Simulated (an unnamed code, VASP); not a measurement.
# Cross-check of BaSi2 between VASP and the unnamed code

Aim: how closely do two programs agree when they are given the same cell, functional and k mesh? The cell is taken from a series of runs on this material, whose earlier steps may have relaxed, scaled, displaced or heated it; both programs get it as it stands.

Program: the unnamed code. Level of theory: plane waves, with VASP 6.6.1 beside it; PBEsol. Results are calculated unless marked as measured.

## (1) The starting structure

It takes space group P-3m1 (No. 164, trigonal). Conventional cell: a = 4.032 Å, b = 4.032 Å, c = 5.213 Å, α = 90.00°, β = 90.00°, γ = 120.00°. Ba has 12 Si at 3.26 to 3.74 Å nearest. Si has 3 Si at 2.41 Å and 6 Ba at 3.26 to 3.74 Å nearest. Farther neighbours are not listed.

Structure file:

```cif
data_structure
_symmetry_space_group_name_H-M 'P-3m1'
_symmetry_Int_Tables_number 164
_cell_length_a 4.0322
_cell_length_b 4.0322
_cell_length_c 5.2134
_cell_angle_alpha 90.000
_cell_angle_beta 90.000
_cell_angle_gamma 120.000
_cell_volume 73.41
loop_
_atom_site_label
_atom_site_type_symbol
_atom_site_symmetry_multiplicity
_atom_site_Wyckoff_symbol
_atom_site_fract_x
_atom_site_fract_y
_atom_site_fract_z
_atom_site_occupancy
Ba1 Ba 1 a 0.00000 0.00000 0.00000 1
Si1 Si 2 d 0.33333 0.66667 0.43903 1
```

## (2) the unnamed code: relaxation of cell and atoms, PBEsol

The unnamed code runs on its default PAW (the set named soft_2) files.

The relaxed volume is the usual yardstick between codes: in a stiff, nearly cubic crystal its relative difference is about their pressure difference at one cell divided by the bulk modulus.

File input.yaml:

```yaml
crystal:
  lattice:
    - [4.0322253877, 0.0, 0.0]
    - [-2.0161126939, 3.4920096195, 0.0]
    - [0.0, 0.0, 5.2134449667]
  atoms:
    - { symbol: Ba, position: [0.0, 0.0, 0.0] }
    - { symbol: Si, position: [0.3333333333, 0.6666666667, 0.4390264266] }
    - { symbol: Si, position: [0.6666666667, 0.3333333333, 0.5609735734] }
kpoints:
  mp_grid: { grid: [9, 9, 6] }
hamiltonian:
  xc: pbesol
scf:
  occupations: { method: methfessel_paxton, width: 0.2 }
output:
  forces: true
  stress: true
  eigenvalues: true
relax:
  adjacent_minimum: "off"
  f_tol: 0.001
  max_steps: 60
  cell: { stress_tol: 0.01 }
```

The run is started by

```
dft run input.yaml --threads 8 --pin off --max-ram 16384MiB --backend cpu --events-out ev --progress --plain --runs-dir out
```

Numbers of over 12 decimals in the logs are rounded to 6 here.

Output:

```text
Engine: dft, aarch64-unknown-linux-gnu
Pseudopotentials: kind: paw
Pseudopotential: Ba, paw, valence charge 10, recommended cutoff 420 eV (normal), Ba.paw
Pseudopotential: Si, paw, valence charge 4, recommended cutoff 420 eV (normal), Si.paw
Functional definition: PBEsol
  exchange = pbesol_x
  correlation = pbesol_c
Crystal: 3 atoms, lattice volume = 73.408 Å³
Basis set: ecut = 420 eV, 1421 PW (Γ), exchange–correlation on 54×54×72 points (8 copies of the dense FFT grid, shifted against one another)
Bands: 13, of which v1, the nominal top of the filled ones, is band 9 counted from 1 (8 counted from 0)
Symmetry: 12 space group operations
Space group: P-3m1 (ITA 164), of the structure as read, at distance tolerance 4.2e-5 Å
k-points: 62 of 486
Non-local potential: Ba, projectors of the file, l = 0: 3, l = 1: 2, l = 2: 2, l = 3: 2
Non-local potential: Si, projectors of the file, l = 0: 2, l = 1: 2, l = 2: 2
PAW form: soft (Blöchl's): semilocal exchange-correlation on the pseudo side does not see the compensation charge
PAW frozen core: Ba, regenerated for the run's functional, and the local potential with it (the file was generated under x = pbe(κ = 0.804, μ = 0.219515), c = pbe(β = 0.066725))
PAW frozen core: Si, regenerated for the run's functional, and the local potential with it (the file was generated under x = pbe(κ = 0.804, μ = 0.219515), c = pbe(β = 0.066725))
PAW one-centre angular grid: Ba, 194 points (default); XC on 64 Gauss nodes
PAW one-centre angular grid: Si, 110 points (default); XC on 64 Gauss nodes
Initial density: superposition of atomic densities (neutral atoms: chi_scale 0, normalization atom), corrected by the library's trained network
Initial wavefunctions: pseudopotential atomic-orbital guess
Functional: x = pbesol(κ = 0.804, μ = 0.123457), c = pbesol(β = 0.046)
SCF iter   1: F=—  HF=-7106.903670 eV  |F-HF|=—  |Δ(HF+E_count)|=         —  Δρ=3.66e-3  dr2=3.21e-2  ethr=1.77e-3  ⟨swp⟩=6.2  Hψ=5331  notcnv=0
preconditioner: auto → none  [metal: Δε(μ)=0.058 eV  Ē_g=9.915 eV  σ=0.200 eV  W_gap=0.24  n_scr=8 (ndim 8)  ℏωp=17.3 eV  f_vac=0.000  D(μ)=1.21/eV (n_scr^D=2)  sad-step TF]
SCF iter   2: F=—  HF=-7106.897974 eV  |F-HF|=—  |Δ(HF+E_count)|=   5.70e-3  S|Δr|=    0.00e0  Δρ=2.29e-3  dr2=1.32e-2  ethr=1.79e-4  ⟨swp⟩=1.0  Hψ=1302  notcnv=0
SCF iter   3: F=—  HF=-7106.894699 eV  |F-HF|=—  |Δ(HF+E_count)|=   3.27e-3  S|Δr|=    0.00e0  Δρ=3.93e-4  dr2=2.20e-4  ethr=7.31e-5  ⟨swp⟩=2.0  Hψ=1056  notcnv=0
SCF iter   4: F=—  HF=-7106.894621 eV  |F-HF|=—  |Δ(HF+E_count)|=   7.82e-5  S|Δr|=    0.00e0  Δρ=1.05e-4  dr2=6.37e-6  ethr=1.22e-6  ⟨swp⟩=2.0  Hψ=1305  notcnv=0
SCF iter   5: F=—  HF=-7106.894614 eV  |F-HF|=—  |Δ(HF+E_count)|=   7.68e-6  S|Δr|=    0.00e0  Δρ=2.30e-5  dr2=6.33e-7  ethr=3.54e-8  ⟨swp⟩=2.2  Hψ=1183  notcnv=0
SCF iter   6: F=—  HF=-7106.894613 eV  |F-HF|=—  |Δ(HF+E_count)|=   1.57e-7  S|Δr|=    0.00e0  Δρ=7.40e-6  dr2=1.63e-7  ethr=5.56e-10  ⟨swp⟩=6.1  Hψ=4699  notcnv=0
SCF iter   7: F=-7106.894613 eV  HF=-7106.894613 eV  |F-HF|=1.24e-10  |Δ(HF+E_count)|=   4.36e-8  S|Δr|=    0.00e0  Δρ=8.81e-7  dr2=3.30e-10  ethr=5.56e-10  ⟨swp⟩=4.0  Hψ=2507  notcnv=0
SCF 1 converged in 7 iterations: F = -7106.894613 eV  dr2 = 3.30e-10
  greatest PAW one-centre occupation: 0.955 electrons in one spin orbital (limit 2), on the Ba atom at site 0 (counted from 0), in its partial waves of l = 0
relax step   1: F+E_penalty+E_count = -7106.89461344 eV  Δ(F+E_penalty+E_count) = +0.000e0 eV  max|allowed force component| = 2.961e-4 eV/Å  Δτ_max = 0.0000 Å  P = +0.003 GPa  Ω = 73.408 Å³  (7 SCF iters, dr2 threshold 1.00e-7 eV, accepted)
[...]
relax step   2: F+E_penalty+E_count = -7106.89461331 eV  Δ(F+E_penalty+E_count) = +1.269e-7 eV  max|allowed force component| = 2.966e-4 eV/Å  Δτ_max = 0.0000 Å  P = -0.001 GPa  Ω = 73.416 Å³  energy of the carried Pulay correction = -7.805e-7 eV  (4 SCF iters, dr2 threshold 5.07e-10 eV, accepted)
[...]
relax step   3: F+E_penalty+E_count = -7106.89461505 eV  Δ(F+E_penalty+E_count) = -1.737e-6 eV  max|allowed force component| = 2.970e-4 eV/Å  Δτ_max = 0.0000 Å  P = -0.001 GPa  Ω = 73.416 Å³  stress off target by 2.46e-3 GPa  SCF on the basis re-selected at this cell (its energy is not comparable with the rows above)  (4 SCF iters)
basis re-selected at this cell: Δ(F+E_penalty+E_count) = -1.737e-6 eV, ΔP = +0.000 GPa vs the last step (what re-selecting the basis moved, of the pressure what is left beyond the Pulay correction that the steps carried, after the strain that the cell walked since its last selection, with what the two solves' SCF thresholds leave and, on support functions, any second-order correction that the steps lacked; it is no m [...]
SCF converged after 4 iterations
Stability not checked: this state was not tested for a lower state beside it, because cold or Methfessel-Paxton smearing, or corrected tetrahedra, fill the levels in a way that the test cannot read (fill_not_monotonic; see scf.lower_state_search)
Free energy (F): -7106.894615 eV
Harris-Foulkes:  -7106.894615 eV  (|F-HF|=0.00e0)
Internal energy: -7106.892124 eV  (E = F + TS)
E sigma→0 (E₀):  -7106.893992 eV
Entropy (-TS):   -0.002491 eV (-0.830 meV/atom)
Fermi energy:    9.076734 eV
--- Per-component energies (eV) ---
  E_band       = -14.403318
  E_kinetic    = 250.505353
  E_local      = -278.008428  (includes V_loc(G=0)·N_el)
  E_nonlocal   = 110.183366
  E_hartree    = 87.721274
  E_xc         = -277.376885
  E_vxc        = -230.875020  (∫ρ·V_xc dr)
  E_paw        = -6138.126962  (= ΣΔE_a)
  E_vpaw       = -41.651142  (= ΣTr[D̂ρ^β])
  E_aug_tail   = 0.000011  (compensation charges beyond the density's cutoff)
  E_ewald      = -862.004408
  E_core_change = 0.214554  (= ΣΔE_core)
  E_smearing   = -0.002491  (= −TS)
  E_closure    = 0.000000  (closes the sum)
  Σ components = -7106.894615   (vs F -7106.894615, Δ=0.00e0)
--- Forces (eV/Å), atoms counted from 1 ---
  atom   1  Ba     0.00000000     0.00000000     0.00000000
  atom   2  Si    -0.00000000    -0.00000000    -0.00029698
  atom   3  Si     0.00000000     0.00000000     0.00029698
  max |Σ_I F_I| component: 1.85e-17 eV/Å
--- Stress (GPa, compression-positive) ---
       -0.002455       0.000000       0.000000
        0.000000      -0.002455      -0.000000
        0.000000      -0.000000       0.001001
  P = ⅓ Tr σ = -0.0013 GPa (-0.013 kbar)
--- Band table (eV; the first three rows and the last of 62) ---
  k-point 0: bands = [... 5 lower, 6.2955, 7.1655, 7.1655, 7.9708, 9.3050, 11.0015, 11.0015, 12.5896]
  k-point 1: bands = [... 5 lower, 5.6822, 7.2148, 7.2148, 8.5387, 9.3782, 10.5992, 10.5992, 12.1897]
  k-point 2: bands = [... 5 lower, 4.7975, 7.3236, 7.3236, 9.2800, 9.7490, 10.0727, 10.0727, 11.5887]
  k-point 61: bands = [... 5 lower, 0.8228, 4.9839, 7.7309, 7.7309, 11.0436, 12.4009, 12.4009, 13.2318]
--- Relaxed structure (2 steps of the walk, 2 accepted, 1 SCFs on fresh bases) ---
  F+E_penalty+E_count = -7106.89461505 eV   max|allowed force component| = 2.970e-4 eV/Å   (the final SCF, on the basis selected at the relaxed cell)
  cell:  # Å, volume = 73.4163 Å³
    - [4.032104, 2.8866630170406156e-11, 0]
    - [-2.016052, 3.491904, 0]
    - [0, 0, 5.214328]
  atoms:
    - { symbol: Ba, position: [0, 0, 0.0] }
    - { symbol: Si, position: [0.333333, 0.666667, 0.439031] }
    - { symbol: Si, position: [0.666667, 0.333333, 0.560969] }
```

It took 1.7 s on 8 threads of Arm Neoverse V2, shared host; peak memory 0.44 GiB.

## (3) VASP: relaxation of cell and atoms, PBEsol

The same cell, functional, mesh and smearing now go to VASP, with its own data sets.

Lines of VASP's logs that name or quote its potential files are left out.

File INCAR:

```
SYSTEM = BaSi2
  PREC = Accurate
  ENCUT = 600
  EDIFF = 1E-6
  ISMEAR = 1
  SIGMA = 0.2
  LREAL = .FALSE.
  LASPH = .TRUE.
  NELM = 80
  ALGO = Fast
  ISIF = 3
  LWAVE = .FALSE.
  LCHARG = .FALSE.
  GGA = PS
  IBRION = 2
  NSW = 80
  EDIFFG = -0.001
```

File POSCAR:

```
BaSi2
1.0
    4.0322253877      0.0000000000      0.0000000000
   -2.0161126939      3.4920096195      0.0000000000
    0.0000000000      0.0000000000      5.2134449667
Ba Si
1 2
Direct
    0.0000000000      0.0000000000      0.0000000000
    0.3333333333      0.6666666667      0.4390264266
    0.6666666667      0.3333333333      0.5609735734
```

File KPOINTS:

```
regular mesh
0
G
  9 9 6
  0 0 0
```

The projector-augmented-wave data sets are Ba_sv and Si (PBE family, release 64).

The run is started by

```
mpirun -np 1 vasp_std > vasp.out
```

Output:

```text
[banner, memory and clock lines left out]
POSCAR found type information on POSCAR BaSi
 POSCAR found :  2 types and       3 ions
|                                                                             |
|                                                                             |
|     You enforced a specific xc type in the INCAR file but a different       |
|     [... a line on the potential file left out ...]
|     I HOPE YOU KNOW WHAT YOU ARE DOING!                                     |
|                                                                             |

 LDA part: xc-table for (Slater+PW92), standard interpolation
 POSCAR, INCAR and KPOINTS ok, starting setup
 FFT: planning ... GRIDC
 FFT: planning ... GRID_SOFT
 FFT: planning ... GRID
 WAVECAR not read
 entering main loop
N       E                     dE             d eps       ncg     rms          rms(c)
DAV:   1     0.840457901472E+02    0.84046E+02   -0.84011E+03  1612   0.134E+03
DAV:   2    -0.942749496323E+01   -0.93473E+02   -0.89545E+02  2129   0.194E+02
DAV:   3    -0.148970163256E+02   -0.54695E+01   -0.53384E+01  2250   0.477E+01
DAV:   4    -0.150200725887E+02   -0.12306E+00   -0.12260E+00  2155   0.754E+00
DAV:   5    -0.150223894020E+02   -0.23168E-02   -0.23167E-02  2340   0.823E-01    0.641E+00
RMM:   6    -0.148993043317E+02    0.12309E+00   -0.71107E-02  1617   0.158E+00    0.382E+00
RMM:   7    -0.148555508591E+02    0.43753E-01   -0.15832E-01  1883   0.234E+00    0.256E-01
RMM:   8    -0.148535249344E+02    0.20259E-02   -0.16201E-02  1672   0.883E-01    0.133E-01
RMM:   9    -0.148537533646E+02   -0.22843E-03   -0.40565E-03  2052   0.382E-01    0.145E-01
RMM:  10    -0.148538611738E+02   -0.10781E-03   -0.66925E-04  2173   0.140E-01    0.213E-01
RMM:  11    -0.148537897389E+02    0.71435E-04   -0.37304E-04  1693   0.132E-01    0.304E-02
RMM:  12    -0.148537926092E+02   -0.28703E-05   -0.67877E-05  2112   0.494E-02    0.327E-02
RMM:  13    -0.148537933275E+02   -0.71830E-06   -0.15132E-05  1844   0.210E-02    0.259E-02
RMM:  14    -0.148537928545E+02    0.47297E-06   -0.47817E-06  1409   0.140E-02
   1 F= -.14853793E+02 E0= -.14853072E+02  d E =-.148538E+02
[... from here on, the cycles between the ionic steps are left out ...]
   2 F= -.14855179E+02 E0= -.14854367E+02  d E =-.138663E-02
   3 F= -.14855299E+02 E0= -.14854512E+02  d E =-.150593E-02
   4 F= -.14855304E+02 E0= -.14854513E+02  d E =-.151078E-02
   5 F= -.14855450E+02 E0= -.14854633E+02  d E =-.146768E-03
   6 F= -.14855579E+02 E0= -.14854707E+02  d E =-.274934E-03
   7 F= -.14855658E+02 E0= -.14854781E+02  d E =-.794376E-04
   8 F= -.14855733E+02 E0= -.14854846E+02  d E =-.153964E-03
   9 F= -.14855728E+02 E0= -.14854823E+02  d E =0.412439E-05
  10 F= -.14855746E+02 E0= -.14854852E+02  d E =-.131505E-04
  11 F= -.14855746E+02 E0= -.14854851E+02  d E =-.136768E-04
  12 F= -.14855748E+02 E0= -.14854850E+02  d E =-.182807E-05
       N       E                     dE             d eps       ncg     rms          rms(c)
DAV:   1    -0.148557483952E+02   -0.14410E-06   -0.11554E-04  1792   0.694E-02    0.581E-03
RMM:   2    -0.148557479798E+02    0.41539E-06   -0.27074E-06  1278   0.119E-02
  13 F= -.14855748E+02 E0= -.14854846E+02  d E =-.176965E-05
[... lines that VASP prints between these steps are left out, but for these:]
WARNING in EDDRMM: call to ZHEGV failed, returncode =   6  3      7
 ZBRENT: interpolating
 ZBRENT: accuracy reached
WARNING in EDDRMM: call to ZHEGV failed, returncode =   6  3     10
 ZBRENT: interpolating
 ZBRENT: accuracy reached
 reached required accuracy - stopping structural energy minimisation
```

OUTCAR, selected parts (step 3):

```text
 ion  position               nearest neighbor table
   1  0.000  0.000  0.000-   2 3.26   3 3.26   2 3.26   3 3.26   3 3.26   2 3.26   3 3.74   2 3.74
                             2 3.74   3 3.74   3 3.74   2 3.74
   2  0.333  0.667  0.439-   3 2.41   3 2.41   3 2.41   1 3.26   1 3.26   1 3.26   1 3.74   1 3.74
                             1 3.74
   3  0.667  0.333  0.561-   2 2.41   2 2.41   2 2.41   1 3.26   1 3.26   1 3.26   1 3.74   1 3.74
                             1 3.74

----------------------------------------------------------------------------------------

  volume of cell :      73.4083

  direct lattice vectors                    reciprocal lattice vectors
     4.032225388  0.000000000  0.000000000     0.248002010  0.143184027  0.000000000
    -2.016112694  3.492009620  0.000000000     0.000000000  0.286368054  0.000000000
     0.000000000  0.000000000  5.213444967     0.000000000  0.000000000  0.191811750

 Following reciprocal coordinates:
            Coordinates               Weight
  0.000000  0.000000  0.000000      1.000000
  0.111111 -0.000000  0.000000      6.000000
  0.222222 -0.000000  0.000000      6.000000
  0.333333 -0.000000  0.000000      6.000000
  0.444444 -0.000000  0.000000      6.000000
  0.111111  0.111111  0.000000      6.000000
  0.222222  0.111111  0.000000     12.000000
  0.333333  0.111111  0.000000     12.000000
  0.444444  0.111111  0.000000      6.000000
  0.222222  0.222222  0.000000      6.000000
  0.333333  0.222222  0.000000     12.000000
  0.333333  0.333333  0.000000      2.000000
  0.000000  0.000000  0.166667      2.000000
  0.111111 -0.000000  0.166667      6.000000
  0.000000  0.111111  0.166667      6.000000
  0.222222 -0.000000  0.166667      6.000000
  0.000000  0.222222  0.166667      6.000000
  0.333333 -0.000000  0.166667      6.000000
  0.000000  0.333333  0.166667      6.000000
  0.444444 -0.000000  0.166667      6.000000
[...]
5      -4.0814      2.00000
      6      -1.1920      2.00000
      7       1.1893      2.00000
      8       2.4439      2.00000
      9       4.5668      2.00001
     10       6.5597     -0.00000
     11       6.6103     -0.00000
     12       8.0685     -0.00000
     13       8.7796     -0.00000

 k-point    11 :       0.3333    0.2222    0.0000
  band No.  band energies     occupation
      1     -22.3548      2.00000
      2      -8.2366      2.00000
      3      -7.8191      2.00000
      4      -7.7123      2.00000
      5      -3.3037      2.00000
      6      -2.0797      2.00000
      7       0.6801      2.00000
      8       2.5621      2.00000
      9       3.9321      2.00000
     10       6.2597     -0.00000
     11       7.6720     -0.00000
     12       8.2739     -0.00000
     13       9.2423     -0.00000

 k-point    12 :       0.3333    0.3333    0.0000
  band No.  band energies     occupation
      1     -22.3487      2.00000
      2      -8.0690      2.00000
      3      -8.0690      2.00000
      4      -7.6968      2.00000
      5      -2.6272      2.00000
      6      -2.6272      2.00000
      7       0.2438      2.00000
      8       3.1031      2.00000
      9       3.1031      2.00000
     10       7.2876     -0.00000
     11       7.2876     -0.00000
     12       8.6100     -0.00000
     13       9.9405      0.00000

 k-point    13 :       0.0000    0.0000    0.1667
  band No.  band energies     occupation
      1     -22.4644      2.00000
      2      -8.1684      2.00000
      3      -7.2950      2.00000
      4      -7.2950      2.00000
      5      -5.5529      2.00000
      6       1.8350      2.00000
      7       3.3336      2.00000
      8       3.3336      2.00000
      9       4.7126      2.00062
     10       5.4761     -0.05773
     11       6.7866     -0.00000
     12       6.7866     -0.00000
     13       8.3223     -0.00000

 [... further k-points ...]

------------------------ aborting loop because EDIFF is reached ----------------------------------------

  FORCE on cell =-STRESS in cart. coord.  units (eV):
  Direction    XX          YY          ZZ          XY          YZ          ZX
  --------------------------------------------------------------------------------------
  augment   -20.91418   -20.91417   -21.30771     0.00000    -0.00000     0.00000
  -------------------------------------------------------------------------------------
  Total       -0.0010822     -0.0010822      0.0008848      0.0000000     -0.0000000      0.0000000
  in kB       -0.0234131     -0.0234131      0.0191411      0.0000000     -0.0000000      0.0000000
  external PRESSURE =      -0.0092283 kB  Pullay stress =       0.0000000 kB

 VOLUME and BASIS-vectors are now :
 -----------------------------------------------------------------------------
  energy-cutoff  :      600.00
  volume of cell :       74.06
      direct lattice vectors                 reciprocal lattice vectors
     4.045126197 -0.000000000 -0.000000000     0.247211076  0.142727381 -0.000000000
    -2.022563098  3.503182048  0.000000000     0.000000000  0.285454763 -0.000000000
     0.000000000  0.000000000  5.226005971     0.000000000  0.000000000  0.191350719

 POSITION                                       TOTAL-FORCE (eV/Angst)
 -----------------------------------------------------------------------------------
     -2.02256      3.50318      0.00000        -0.000000      0.000000      0.000000
     -0.00000      2.33545      2.30907        -0.000000     -0.000000     -0.000820
      2.02256      1.16773      2.91693         0.000000      0.000000      0.000820
 -----------------------------------------------------------------------------------
    total drift:                               -0.000000     -0.000000      0.000000

  FREE ENERGIE OF THE ION-ELECTRON SYSTEM (eV)
  ---------------------------------------------------
  free  energy   TOTEN  =       -14.8557479798 eV

  energy  without entropy=      -14.8530417706  energy(sigma->0) =      -14.85484591

 reached required accuracy - stopping structural energy minimisation

[... 11 further parts left out ...]
```

## (4) Comparison

Known differences besides the potentials themselves: the cutoff is 420 eV in the unnamed code and 600 eV in VASP; the unnamed code makes its cores anew for this functional, VASP keeps those of its PBE data sets; the unnamed code adds a Pulay correction to the stress that steers its cell, VASP none. Total energies have different zeros and are not compared.

Compared:

```tsv
quantity	unnamed code	VASP	difference
volume (Å³)	73.42	74.06	-0.86 %
edge a after relaxation, in the typed setting (Å)	4.032	4.045	-0.32 %
edge c after relaxation, in the typed setting (Å)	5.214	5.226	-0.22 %
```

## (5) What came out

- difference in volume (relaxation of cell and atoms, PBEsol): -0.86 %

The difference in volume is -0.86 % (relaxation of cell and atoms, PBEsol), within the 1.2 % picked in this series as the mark of a large difference, as far as the stopping tolerances let one tell. How closely two codes agree says nothing of how well the functional describes the real material.

[Lines on the potential files, build, host, timing and source positions are cut from VASP's logs without a mark.]

[Logs are printed without paths, hosts, clocks, repeated set-up lines and the standing remarks that a program may print on its own settings, such as how far it seeks lower states.]

[Hosts, paths, dates, database ids (printed as entryN), source tags and the programs' standing remarks are cut or masked in the printed files.]

[VASP runs that did not converge can be left out without a line of their own.]
